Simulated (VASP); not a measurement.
# CaHg (P1) in VASP: further runs, part 2 of 2

VASP 6.6.1.

### 4 Single point, PBEsol

Contents of INCAR:

```
SYSTEM = CaHg
PREC = Accurate
ENCUT = 520
EDIFF = 1E-6
ISMEAR = 1
SIGMA = 0.01
LREAL = .FALSE.
LASPH = .TRUE.
NELM = 80
ALGO = Normal
ISIF = 2
LWAVE = .FALSE.
LCHARG = .FALSE.
GGA = PS
NBANDS = 18
```

Contents of KPOINTS:

```
Automatic mesh
0
G
  3 3 3
  0 0 0
```

Contents of POSCAR:

```
CaHg
1.0
    3.7546550000      0.0000000000      0.0000000000
    0.0000000000      3.7546550000      0.0000000000
    0.0000000000      0.0000000000      3.7546550000
Ca Hg
1 1
Direct
   -0.0069380109      0.0162621017     -0.0375925158
    0.5013862342      0.4967508798      0.5075109559
```

Potentials or basis: VASP PAW PBE potentials, release 64 (Ca_sv, Hg).

The run is started by

```
$ cat potpaw_PBE.64/Ca_sv/POTCAR potpaw_PBE.64/Hg/POTCAR > POTCAR
$ mpirun -np 1 vasp_std > vasp.out
```

OUTCAR:

```text
SYSTEM = CaHg
   PREC = Accurate
   ENCUT = 520
   EDIFF = 1E-6
   ISMEAR = 1
   LREAL = .FALSE.
   LASPH = .TRUE.
   NELM = 80
   ISIF = 2
   GGA = PS

 ion  position               nearest neighbor table
   1  0.993  0.016  0.962-   2 3.10   2 3.13   2 3.18   2 3.22   2 3.29   2 3.33   2 3.38   2 3.41

   2  0.501  0.497  0.508-   1 3.10   1 3.13   1 3.18   1 3.22   1 3.29   1 3.33   1 3.38   1 3.41

  LATTYP: Found a simple cubic cell.
 ALAT       =     3.7546550000

  Lattice vectors:

 A1 = (   3.7546550000,   0.0000000000,   0.0000000000)
 A2 = (   0.0000000000,   3.7546550000,   0.0000000000)
 A3 = (   0.0000000000,   0.0000000000,   3.7546550000)

Analysis of symmetry for initial positions (statically):
=====================================================================
 Subroutine PRICEL returns:
 Original cell was already a primitive cell.

 Routine SETGRP: Setting up the symmetry group for a
 simple cubic supercell.

 Subroutine GETGRP returns: Found  1 space group operations
 (whereof  1 operations were pure point group operations)
 out of a pool of 48 trial point group operations.

The static configuration has the point symmetry C_1 .

Analysis of symmetry for dynamics (positions and initial velocities):
=====================================================================
 Subroutine PRICEL returns:
 Original cell was already a primitive cell.

 Routine SETGRP: Setting up the symmetry group for a
 simple cubic supercell.

 Subroutine GETGRP returns: Found  1 space group operations
 (whereof  1 operations were pure point group operations)
 out of a pool of 48 trial point group operations.

The dynamic configuration has the point symmetry C_1 .

 Subroutine INISYM returns: Found  1 space group operations
 (whereof  1 operations are pure point group operations),
 and found     1 'primitive' translations

----------------------------------------------------------------------------------------

                                     Primitive cell

  volume of cell :      52.9310

  direct lattice vectors                    reciprocal lattice vectors
     3.754655000  0.000000000  0.000000000     0.266336055  0.000000000  0.000000000
     0.000000000  3.754655000  0.000000000     0.000000000  0.266336055  0.000000000
     0.000000000  0.000000000  3.754655000     0.000000000  0.000000000  0.266336055

  length of vectors
     3.754655000  3.754655000  3.754655000     0.266336055  0.266336055  0.266336055

  position of ions in fractional coordinates (direct lattice)
     0.993061989  0.016262102  0.962407484
     0.501386234  0.496750880  0.507510956

  ion indices of the primitive-cell ions
   primitive index   ion index
                 1           1
                 2           2

----------------------------------------------------------------------------------------

 KPOINTS: Automatic mesh

Automatic generation of k-mesh.
 Grid dimensions read from file:
 generate k-points for:    3    3    3

 Generating k-lattice:

  Cartesian coordinates                     Fractional coordinates (reciprocal lattice)
     0.088778685  0.000000000  0.000000000     0.333333333  0.000000000  0.000000000
     0.000000000  0.088778685  0.000000000     0.000000000  0.333333333  0.000000000
     0.000000000  0.000000000  0.088778685     0.000000000  0.000000000  0.333333333

  Length of vectors
     0.088778685  0.088778685  0.088778685

  Shift w.r.t. Gamma in fractional coordinates (k-lattice)
     0.000000000  0.000000000  0.000000000

 Subroutine IBZKPT returns following result:
 ===========================================

 Found     14 irreducible k-points:

 Following reciprocal coordinates:
            Coordinates               Weight
  0.000000  0.000000  0.000000      1.000000
  0.333333  0.000000  0.000000      2.000000
  0.000000  0.333333  0.000000      2.000000
  0.000000  0.000000  0.333333      2.000000
  0.333333  0.333333  0.000000      2.000000
  0.000000  0.333333  0.333333      2.000000
  0.333333  0.000000  0.333333      2.000000
 -0.333333  0.333333  0.000000      2.000000
 -0.333333  0.000000  0.333333      2.000000
  0.000000 -0.333333  0.333333      2.000000
  0.333333  0.333333  0.333333      2.000000
 -0.333333  0.333333  0.333333      2.000000
 -0.333333 -0.333333  0.333333      2.000000
  0.333333 -0.333333  0.333333      2.000000
   k-points           NKPTS =     14   k-points in BZ     NKDIM =     14   number of bands    NBANDS=     18
   number of dos      NEDOS =    301   number of ions     NIONS =      2
   total plane-waves  NPLWV =  21952
   dimension x,y,z NGX =    28 NGY =   28 NGZ =   28
   dimension x,y,z NGXF=    56 NGYF=   56 NGZF=   56
   ions per type =               1   1
   NGX,Y,Z   is equivalent  to a cutoff of  12.40, 12.40, 12.40 a.u.
   NGXF,Y,Z  is equivalent  to a cutoff of  24.80, 24.80, 24.80 a.u.
 SYSTEM =  CaHg
   PREC   = accura    normal or accurate (medium, high low for compatibility)
   ISTART =      0    job   : 0-new  1-cont  2-samecut
   ICHARG =      2    charge: 1-file 2-atom 10-const
   ISPIN  =      1    spin polarized calculation?
   LNONCOLLINEAR =      F non collinear calculations
   LSORBIT =      F    spin-orbit coupling
   LASPH  =      T    aspherical Exc in radial PAW
   ENCUT  =  520.0 eV  38.22 Ry    6.18 a.u.   6.98  6.98  6.98*2*pi/ulx,y,z
   NELM   =     80;   NELMIN=  2; NELMDL= -5     # of ELM steps
   EDIFF  = 0.1E-05   stopping-criterion for ELM
   LREAL  =      F    real-space projection
   EDIFFG = 0.1E-04   stopping-criterion for IOM
   NSW    =      0    number of steps for IOM
   IBRION =     -1    ionic relax: 0-MD 1-quasi-New 2-CG
   NFREE  =      0    steps in history (QN), initial steepest desc. (CG)
   ISIF   =      2    stress and relaxation
   ISYM   =      2    0-nonsym 1-usesym 2-fastsym
   POTIM  = 0.5000    time-step for ionic-motion
   TEBEG  =    0.0;   TEEND  =   0.0 temperature during run
   PSTRESS=    0.0 pullay stress
   NELECT =      22.0000    total number of electrons
   NUPDOWN=      -1.0000    fix difference up-down
   EMIN   =  10.00;   EMAX   =-10.00  energy-range for DOS
   EFERMI =   0.00;   METHOD = LEGACY
   ISMEAR =     1;   SIGMA  =   0.01  broadening in eV -4-tet -1-fermi 0-gaus
   EFERMI_NEDOS =   21; number of points for ismear=-14 and -15
   IALGO  =     38    algorithm
   IMIX   =      4    mixing-type and parameters
     AMIX     =   0.40;   BMIX     =  1.00
     AMIX_MAG =   1.60;   BMIX_MAG =  1.00
  volume/ion in A,a.u.               =      26.47       178.60
  Fermi-wavevector in a.u.,A,eV,Ry     =   1.221741  2.308755 20.308739  1.492650
  Thomas-Fermi vector in A             =   2.356912
   LORBIT       =      0    0 simple, 1 ext, 2 COOP (PROOUT), +10 PAW based schemes
   GGA     = PS    functional components
   LHFCALC =     F    Hartree Fock is set to
   AEXX    =    0.0000 exact exchange contribution
   IVDW    =     0    specifies the selected vdW correction
   LEPSILON=     F    determine dielectric tensor
   LRPA    =     F    only Hartree local field effects (RPA)
 non-spin polarized calculation
 Methfessel and Paxton  Order N= 1 SIGMA  =   0.01
  energy-cutoff  :      520.00
  volume of cell :       52.93
 maximum number of plane-waves:      1436
   NGX = 13   NGY = 13   NGZ = 13

 number of electron      22.0000001 magnetization

 Free energy of the ion-electron system (eV)
  ---------------------------------------------------
  ext. energy  EPLUGINS =         0.00000000
  ---------------------------------------------------
  free energy    TOTEN  =        -3.24224014 eV

  energy without entropy =       -3.24124876  energy(sigma->0) =       -3.24190968

 E-fermi :   3.1879     XC(G=0):  -9.9144

 val. band max:        3.1860039812   @ k =   0.3333  -0.3333   0.3333
 cond. band min:       3.1892632239   @ k =   0.3333  -0.3333   0.3333
 fundamental gap:      0.0032592427
 Fermi energy:         3.1878575679

 k-point     1 :       0.0000    0.0000    0.0000
  band No.  band energies     occupation
      1     -37.7311      2.00000
      2     -18.8097      2.00000
      3     -18.7963      2.00000
      4     -18.7819      2.00000
      5      -4.3859      2.00000
      6      -4.3478      2.00000
[... 10 lines left out ...]
     17       7.8510      0.00000
     18       7.8844      0.00000
[... 256 lines left out ...]
      2     -18.8867      2.00000
      3     -18.8739      2.00000
      4     -18.8610      2.00000
      5      -4.1824      2.00000
      6      -4.1416      2.00000
[... 10 lines left out ...]
     17       9.5590      0.00000
     18       9.5712      0.00000

------------------------ aborting loop because EDIFF is reached ----------------------------------------

  FORCE on cell =-STRESS in cart. coord.  units (eV):
  Direction    XX          YY          ZZ          XY          YZ          ZX
  --------------------------------------------------------------------------------------
  -------------------------------------------------------------------------------------
  Total        0.0635085      0.2841081      0.4417890     -0.0296677     -0.2012089      0.1270286
  in kB        1.9223503      8.5997156     13.3725858     -0.8980161     -6.0904262      3.8450507
  external PRESSURE =       7.9648839 kB  Pullay stress =       0.0000000 kB

 VOLUME and BASIS-vectors are now :
 -----------------------------------------------------------------------------
  energy-cutoff  :      520.00
  volume of cell :       52.93
      direct lattice vectors                 reciprocal lattice vectors
     3.754655000  0.000000000  0.000000000     0.266336055  0.000000000  0.000000000
     0.000000000  3.754655000  0.000000000     0.000000000  0.266336055  0.000000000
     0.000000000  0.000000000  3.754655000     0.000000000  0.000000000  0.266336055

 POSITION                                       TOTAL-FORCE (eV/Angst)
 -----------------------------------------------------------------------------------
      3.72861      0.06106      3.61351         0.048249     -0.109669      0.275590
      1.88253      1.86513      1.90553        -0.048249      0.109669     -0.275590
 -----------------------------------------------------------------------------------
    total drift:                               -0.000075      0.000042      0.000053

  FREE ENERGIE OF THE ION-ELECTRON SYSTEM (eV)
  ---------------------------------------------------
  free  energy   TOTEN  =        -3.2422401378 eV

  energy  without entropy=       -3.2412487610  energy(sigma->0) =       -3.24190968
```

It took 16 s on 1 thread of Intel Xeon Platinum 8375C at 2.90GHz (Ice Lake), shared host; peak memory 0.16 GiB.

What came out:

| Property | Result |
| --- | --- |
| Free energy | -3.2422 eV |
| Pressure | 0.8 GPa |
| Largest force | 0.301 eV/Å |
| Band gap on the k mesh | none (metal or under the smearing width) |

Forces in eV/Å, atoms in the order of the input:
```
Ca   0.048 -0.110  0.276
Hg  -0.048  0.110 -0.276
```

Caveat: the k mesh is coarse (spacing up to 0.56 Å⁻¹), so the values aren't converged; the PAW data sets were made with another functional, which shifts forces and pressure a little. The run has no spin-orbit coupling, so splittings on Hg are missing.
